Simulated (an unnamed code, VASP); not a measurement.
# SbAs in two plane-wave programs, part 2 of 2

Wanted: the spread between two codes on one cell, functional and k mesh. The cell is taken from a series of VASP runs on this material, whose earlier steps may have relaxed, scaled or displaced it; both programs get it as it stands.

VASP 6.6.1 and the unnamed code.

So far: The structure; VASP: relaxation of cell and atoms, HSE06.

## 3. The unnamed code: relaxation of cell and atoms, HSE06

Level of this step: the unnamed code beside VASP: Kohn-Sham DFT, plane waves, HSE06 (unnamed code).

The unnamed code runs on its default PAW (the set named soft_2) files.

The same cell, functional, mesh and smearing now go to the unnamed code, which takes its cutoff from its data sets.

input.yaml

```yaml
crystal:
  lattice:
    - [2.0383454503, 1.1768392944, 3.5648260425]
    - [-2.0383454503, 1.1768392944, 3.5648260425]
    - [0.0, -2.3536785888, 3.5648260425]
  atoms:
    - { symbol: Sb, position: [0.7718840144, 0.7718840144, 0.7718840144] }
    - { symbol: As, position: [0.2281179856, 0.2281179856, 0.2281179856] }
hamiltonian:
  xc: { exchange: pbe, correlation: pbe, exx: { coeff: 0.25, omega: 0.2 } }
  pseudopotentials: { kind: paw }
kpoints:
  mp_grid: { grid: [4, 4, 4] }
scf:
  occupations: { method: gaussian, width: 0.03 }
relax:
  f_tol: 0.01
  max_steps: 60
  cell: { stress_tol: 0.05 }
output:
  forces: true
  stress: true
```

Command:

```console
$ dft run input.yaml --threads 4 --pin off --max-ram 9216MiB --backend cpu --events-out ev --progress --plain --runs-dir out
```

Numbers of over 12 decimals in the logs are rounded to 6 here.

The log of the run:

```text
Engine: dft, aarch64-unknown-linux-gnu
Pseudopotentials: kind: paw
Pseudopotential: Sb, paw, valence charge 15, recommended cutoff 420 eV (normal), Sb.paw
Pseudopotential: As, paw, valence charge 15, recommended cutoff 420 eV (normal), As.paw
Functional definition: unnamed
  parameter a_1 = 0.25
  parameter omega_1 = 0.2/angstrom
  exchange = pbe_x + (-a_1)*pbe_x_sr(omega_1) + a_1*exact_x_sr(omega_1)
  correlation = pbe_c
Crystal: 2 atoms, lattice volume = 51.308 Å³
Basis set: ecut = 420 eV, 983 PW (Γ), exchange–correlation on 60×60×60 points (8 copies of the dense FFT grid, shifted against one another)
Bands: 19, of which v1, the nominal top of the filled ones, is band 15 counted from 1 (14 counted from 0)
Symmetry: 6 space group operations
Space group: R3m (ITA 160), of the structure as read, at distance tolerance 3.7e-5 Å
k-points: 13 of 64 (time reversal used)
Non-local potential: Sb, projectors of the file, l = 0: 2, l = 1: 2, l = 2: 2, l = 3: 2
Non-local potential: As, projectors of the file, l = 0: 2, l = 1: 2, l = 2: 3, l = 3: 1
PAW form: soft (Blöchl's): semilocal exchange-correlation on the pseudo side does not see the compensation charge
PAW frozen core: Sb, regenerated for the run's functional, and the local potential with it (the file was generated under x = pbe(κ = 0.804, μ = 0.219515), c = pbe(β = 0.066725))
PAW frozen core: As, regenerated for the run's functional, and the local potential with it (the file was generated under x = pbe(κ = 0.804, μ = 0.219515), c = pbe(β = 0.066725))
PAW one-centre angular grid: Sb, 590 points (default); XC on 64 Gauss nodes
PAW one-centre angular grid: As, 590 points (default); XC on 64 Gauss nodes
Initial density: superposition of atomic densities (neutral atoms: chi_scale 0, normalization atom), corrected by the library's trained network
Initial wavefunctions: pseudopotential atomic-orbital guess
Functional: x = pbe(κ = 0.804, μ = 0.219515), c = pbe(β = 0.066725), warm-up for x = pbe(κ = 0.804, μ = 0.219515) + 0.25 (exact − pbe) at short range (hse, ω = 0.2 Å⁻¹), c = pbe(β = 0.066725)
SCF iter   1: F=—  HF=-11340.716099 eV  |F-HF|=—  |Δ(HF+E_count)|=         —  Δρ=3.01e-3  dr2=7.98e-3  ethr=1.77e-3  ⟨swp⟩=7.2  Hψ=975  notcnv=0
preconditioner: auto → none  [insulator: Δε(μ)=0.337 eV  Ē_g=9.459 eV  σ=0.030 eV  W_gap=1.00  n_scr=14 (ndim 8)  ℏωp=16.4 eV  f_vac=0.003  D(μ)=0.00/eV (n_scr^D=0)]
SCF iter   2: F=—  HF=-11340.714728 eV  |F-HF|=—  |Δ(HF+E_count)|=   1.37e-3  Δρ=1.30e-3  dr2=1.08e-3  ethr=2.66e-5  ⟨swp⟩=3.4  Hψ=632  notcnv=0  defer=1
SCF iter   3: F=—  HF=-11340.714731 eV  |F-HF|=—  |Δ(HF+E_count)|=   3.44e-6  Δρ=4.61e-4  dr2=1.39e-4  ethr=3.60e-6  ⟨swp⟩=2.7  Hψ=469  notcnv=0
iter 4 solved again at ethr=8.58e-9 eV; its pass at ethr=4.63e-7 eV (dr2=2.57e-6 eV) is discarded
SCF iter   4: F=—  HF=-11340.714757 eV  |F-HF|=—  |Δ(HF+E_count)|=   2.58e-5  Δρ=9.67e-5  dr2=2.59e-6  ethr=8.58e-9  ⟨swp⟩=3.2  Hψ=1128  notcnv=0
SCF iter   5: F=—  HF=-11340.714756 eV  |F-HF|=—  |Δ(HF+E_count)|=   8.63e-7  Δρ=4.42e-5  dr2=5.38e-7  ethr=8.58e-9  ⟨swp⟩=4.0  Hψ=636  notcnv=0
SCF iter   6: F=—  HF=-11340.714757 eV  |F-HF|=—  |Δ(HF+E_count)|=   7.74e-7  Δρ=7.72e-6  dr2=2.88e-8  ethr=1.79e-9  ⟨swp⟩=3.0  Hψ=564  notcnv=0
SCF iter   7: F=—  HF=-11340.714757 eV  |F-HF|=—  |Δ(HF+E_count)|=   7.91e-9  Δρ=2.71e-6  dr2=2.14e-9  ethr=9.60e-11  ⟨swp⟩=4.0  Hψ=666  notcnv=0
SCF iter   8: F=—  HF=-11340.714757 eV  |F-HF|=—  |Δ(HF+E_count)|=  8.08e-10  Δρ=5.72e-7  dr2=1.12e-10  ethr=7.15e-12  ⟨swp⟩=4.0  Hψ=654  notcnv=0
SCF iter   9: F=-11340.714757 eV  HF=-11340.714757 eV  |F-HF|=0.00e0  |Δ(HF+E_count)|=  6.91e-11  Δρ=1.20e-7  dr2=6.11e-12  ethr=1.00e-12  ⟨swp⟩=3.0  Hψ=571  notcnv=0
SCF 1 converged in 9 iterations: F = -11340.714757 eV  dr2 = 6.11e-12
  greatest PAW one-centre occupation: 0.999 electrons in one spin orbital (limit 2), on the As atom at site 1 (counted from 0), in its partial waves of l = 2
Initial density: handed on by an earlier stage of this run
Initial wavefunctions: those handed on with the density
Functional: x = pbe(κ = 0.804, μ = 0.219515) + 0.25 (exact − pbe) at short range (hse, ω = 0.2 Å⁻¹), c = pbe(β = 0.066725)
Exchange kernel: α = 0.2500, screened, ω = 0.2000 Å⁻¹, Wigner–Seitz truncation, v(0) = 1109.5659 eV·Å³, q-mesh 4×4×4, nearest image of the exchange supercell L = 16.31 Å, pair-density grid 18×18×18, without the augmentation charges, whose exchange is taken in its separable form by FFT convolution over the k-point mesh (sized by the pseudopotential files, 24×24×24 at the most), smooth part of the exact exchange by density-matrix convolution
Frozen-core exchange: fock
iter 1 solved again at ethr=1.92e-5 eV; its pass at ethr=1.00e-1 eV (dr2=5.77e-3 eV) is discarded
SCF iter   1: F=—  HF=-11346.052738 eV  |F-HF|=—  |Δ(HF+E_count)|=         —  Δρ=5.50e-3  dr2=7.32e-3  ethr=1.92e-5  ⟨swp⟩=4.5  Hψ=1466  notcnv=0
preconditioner: auto → none  [insulator: Δε(μ)=0.280 eV  Ē_g=10.653 eV  σ=0.030 eV  W_gap=1.00  n_scr=14 (ndim 8)  ℏωp=16.4 eV  f_vac=0.001  D(μ)=0.00/eV (n_scr^D=0)]
SCF iter   2: F=—  HF=-11346.045247 eV  |F-HF|=—  |Δ(HF+E_count)|=   7.49e-3  Δρ=2.31e-3  dr2=1.93e-3  ethr=1.92e-5  ⟨swp⟩=3.4  Hψ=624  notcnv=0
[...]
Frozen-core exchange: fock
SCF iter   1: F=—  HF=-11346.051994 eV  |F-HF|=—  |Δ(HF+E_count)|=         —  Δρ=1.08e-6  dr2=4.80e-10  ethr=4.53e-10  ⟨swp⟩=6.8  Hψ=650  notcnv=0
SCF iter   2: F=—  HF=-11346.051994 eV  |F-HF|=—  |Δ(HF+E_count)|=  4.75e-10  Δρ=7.23e-7  dr2=1.57e-10  ethr=1.39e-12  ⟨swp⟩=4.0  Hψ=744  notcnv=0
SCF iter   3: F=—  HF=-11346.051994 eV  |F-HF|=—  |Δ(HF+E_count)|=  7.28e-12  Δρ=3.14e-7  dr2=2.54e-11  ethr=1.00e-12  ⟨swp⟩=2.5  Hψ=451  notcnv=0
SCF iter   4: F=-11346.051994 eV  HF=-11346.051994 eV  |F-HF|=3.64e-12  |Δ(HF+E_count)|=  3.64e-12  Δρ=5.66e-8  dr2=8.81e-13  ethr=1.00e-12  ⟨swp⟩=2.0  Hψ=442  notcnv=0
SCF 4 converged in 4 iterations: F = -11346.051994 eV  dr2 = 8.81e-13
  Residual-converged pass: ⟨swp⟩=4.5  Hψ=835  notcnv=0  max |occ|·‖R‖ = 9.8e-9 eV (tolerance 1.0e-8 eV)  dr2=9.10e-13  dr2_onsite=3.34e-13  max |Δocc| = 4.4e-20
hybrid outer 3: dexx = +4.452e-10 eV, tail = 9.29e-12 eV, Δε = 4.56e-5 eV (about 1.70e-6 eV left of the loop's levels), ΔF = 2.32e-4 eV/Å (tail 3.17e-5)
relax step   1: F+E_penalty+E_count = -11346.05199392 eV  Δ(F+E_penalty+E_count) = +0.000e0 eV  max|allowed force component| = 6.235e-2 eV/Å  Δτ_max = 0.0000 Å  P = +0.731 GPa  Ω = 51.308 Å³  (27 SCF iters, accepted)
[...]
relax step   2: F+E_penalty+E_count = -11346.05133878 eV  Δ(F+E_penalty+E_count) = +6.551e-4 eV  max|allowed force component| = 5.374e-2 eV/Å  Δτ_max = 0.0004 Å  P = -0.799 GPa  Ω = 52.464 Å³  energy of the carried Pulay correction = -2.959e-4 eV  (19 SCF iters, rejected (line search))
[...]
relax step   3: F+E_penalty+E_count = -11346.05306341 eV  Δ(F+E_penalty+E_count) = -1.069e-3 eV  max|allowed force component| = 1.157e-2 eV/Å  Δτ_max = 0.0015 Å  P = +0.049 GPa  Ω = 51.775 Å³  energy of the carried Pulay correction = -1.205e-4 eV  (18 SCF iters, accepted)
[...]
relax step   4: F+E_penalty+E_count = -11346.05303846 eV  Δ(F+E_penalty+E_count) = +2.495e-5 eV  max|allowed force component| = 1.369e-2 eV/Å  Δτ_max = 0.0026 Å  P = -0.019 GPa  Ω = 51.889 Å³  energy of the carried Pulay correction = -1.496e-4 eV  (17 SCF iters, accepted)
[...]
relax step   5: F+E_penalty+E_count = -11346.05307175 eV  Δ(F+E_penalty+E_count) = -3.329e-5 eV  max|allowed force component| = 7.215e-5 eV/Å  Δτ_max = 0.0011 Å  P = -0.001 GPa  Ω = 51.857 Å³  energy of the carried Pulay correction = -1.413e-4 eV  (15 SCF iters, accepted)
[...]
relax step   6: F+E_penalty+E_count = -11346.05319368 eV  Δ(F+E_penalty+E_count) = -1.219e-4 eV  max|allowed force component| = 5.517e-5 eV/Å  Δτ_max = 0.0000 Å  P = -0.002 GPa  Ω = 51.857 Å³  stress off target by 7.09e-3 GPa  SCF on the basis re-selected at this cell (its energy is not comparable with the rows above)  (8 SCF iters)
basis re-selected at this cell: Δ(F+E_penalty+E_count) = -1.219e-4 eV, ΔP = -0.001 GPa vs the last step (what re-selecting the basis moved, of the pressure what is left beyond the Pulay correction that the steps carried, after the strain that the cell walked since its last selection, with what the two solves' SCF thresholds leave and, on support functions, any second-order correction that the steps lacked; it is no m [...]
hybrid SCF converged: 2 outer / 8 inner (+0 warm-up), last move |dexx| = 7.65e-12 eV, tail = 7.69e-12 eV
Stability not checked: this state was not tested for a lower state beside it, because the functional holds exact exchange (a hybrid, or Hartree-Fock), whose exchange loop this test does not read (fock_operator; see scf.lower_state_search)
Free energy (F): -11346.053194 eV
Frozen-core exchange: fock
Harris-Foulkes:  -11346.053194 eV  (|F-HF|=1.82e-12)
Internal energy: -11346.053194 eV  (E = F + TS)
E sigma→0 (E₀):  -11346.053194 eV
Fermi energy:    9.915639 eV
--- Per-component energies (eV) ---
  E_band       = -479.935480
  E_kinetic    = 307.622017
  E_local      = -3307.556729  (includes V_loc(G=0)·N_el)
  E_nonlocal   = -309.812735
  E_hartree    = 1670.507906
  E_xc         = -174.888358
  E_vxc        = -141.024417  (∫ρ·V_xc dr)
  E_exx        = -101.932996  (= α·E_x^exact, valence–valence)
  E_paw        = -6355.006267  (= ΣΔE_a)
  E_vpaw       = -166.313423  (= ΣTr[D̂ρ^β])
  E_aug_tail   = 0.000007  (compensation charges beyond the density's cutoff)
  E_ewald      = -3074.251830
  E_core_change = -0.734209  (= ΣΔE_core)
  E_smearing   = -0.000000  (= −TS)
  E_closure    = -0.000000  (closes the sum)
  Σ components = -11346.053194   (vs F -11346.053194, Δ=1.82e-12)
--- Forces (eV/Å), atoms counted from 1 ---
  atom   1  Sb    -0.00000000     0.00000000    -0.00005462
  atom   2  As     0.00000000    -0.00000000     0.00005572
  max |Σ_I F_I| component: 1.10e-6 eV/Å
--- Stress (GPa, compression-positive) ---
       -0.006814       0.000000      -0.000000
        0.000000      -0.006814      -0.000000
       -0.000000       0.000000       0.007090
  P = ⅓ Tr σ = -0.0022 GPa (-0.022 kbar)
--- Band table (eV; the first three rows and the last of 13) ---
  k-point 0: bands = [... 11 lower, 4.4388, 7.7758, 7.7758, 7.8288, 12.4040, 13.5755]
  k-point 1: bands = [... 11 lower, 1.8299, 7.5161, 7.6341, 8.8094, 11.7341, 12.3446]
  k-point 2: bands = [... 11 lower, -0.9964, 7.3182, 7.6339, 9.7807, 10.0506, 11.1565]
  k-point 12: bands = [... 11 lower, -0.1131, 8.1153, 8.1153, 9.3929, 10.8676, 10.8676]
  guard bands above this table: 2 of the run's 19 bands. The solve was not asked for them (output.publish_guard_bands: true or output.eigenvalues: true publishes all)
--- Relaxed structure (5 steps of the walk, 4 accepted, 1 SCFs on fresh bases) ---
  F+E_penalty+E_count = -11346.05319368 eV   max|allowed force component| = 5.517e-5 eV/Å   (the final SCF, on the basis selected at the relaxed cell)
  cell:  # Å, volume = 51.8567 Å³
    - [2.044434, 1.180355, 3.581523]
    - [-2.044434, 1.180355, 3.581523]
    - [-1.0119774126789997e-18, -2.360709, 3.581523]
  atoms:
    - { symbol: Sb, position: [0.771874, 0.771874, 0.771874] }
    - { symbol: As, position: [0.228128, 0.228128, 0.228128] }
```

It took 39 s on 4 threads of Arm Neoverse V2, shared host; peak memory 0.86 GiB; 2.4 min of CPU time.

## 4. Comparison

Known differences besides the potentials themselves: exact exchange at q = 0 is treated differently, which shows on coarse meshes; VASP keeps PBE cores, the unnamed code makes them for the functional; both relaxations stop at a tolerance, which leaves soft axes loose, and VASP keeps its plane-wave basis; the data sets hold 30 valence electrons in the unnamed code (default PAW (the set named soft_2) files) and 10 in VASP; the cutoff is 420 eV in the unnamed code and 450 eV in VASP; the unnamed code adds a Pulay correction to the stress that steers its cell, VASP none; VASP takes a coarser grid for exact exchange (PRECFOCK = Fast). Total energies have different zeros and are not compared.

Both answers:

```tsv
quantity	unnamed code	VASP	difference
volume (Å³)	51.86	51.31	+1.07 %
edge a after relaxation, in the typed setting (Å)	4.290	4.275	+0.35 %
```

The walks stopped with 0.00 GPa left in the unnamed code and 0.01 GPa in VASP; each walk ends within a tolerance, so the volume difference is uncertain by about these residues over the bulk modulus, most in soft cells.

## 5. What came out

| Item | Value |
| --- | --- |
| difference in volume (relaxation of cell and atoms, HSE06) | 1.1 % |

What this shows: The difference in volume is 1.1 % (relaxation of cell and atoms, HSE06), within the 1.2 % picked in this series as the mark of a large difference, as far as the stopping tolerances let one tell. How closely two codes agree says nothing of how well the functional describes the real material.

[Lines on the potential files, build, host, timing and source positions are cut from VASP's logs without a mark.]

[Logs are printed without paths, hosts, clocks, repeated set-up lines and the standing remarks that a program may print on its own settings, such as how far it seeks lower states.]

[Hosts, paths, dates, database ids (printed as entryN), source tags and the programs' standing remarks are cut or masked in the printed files.]
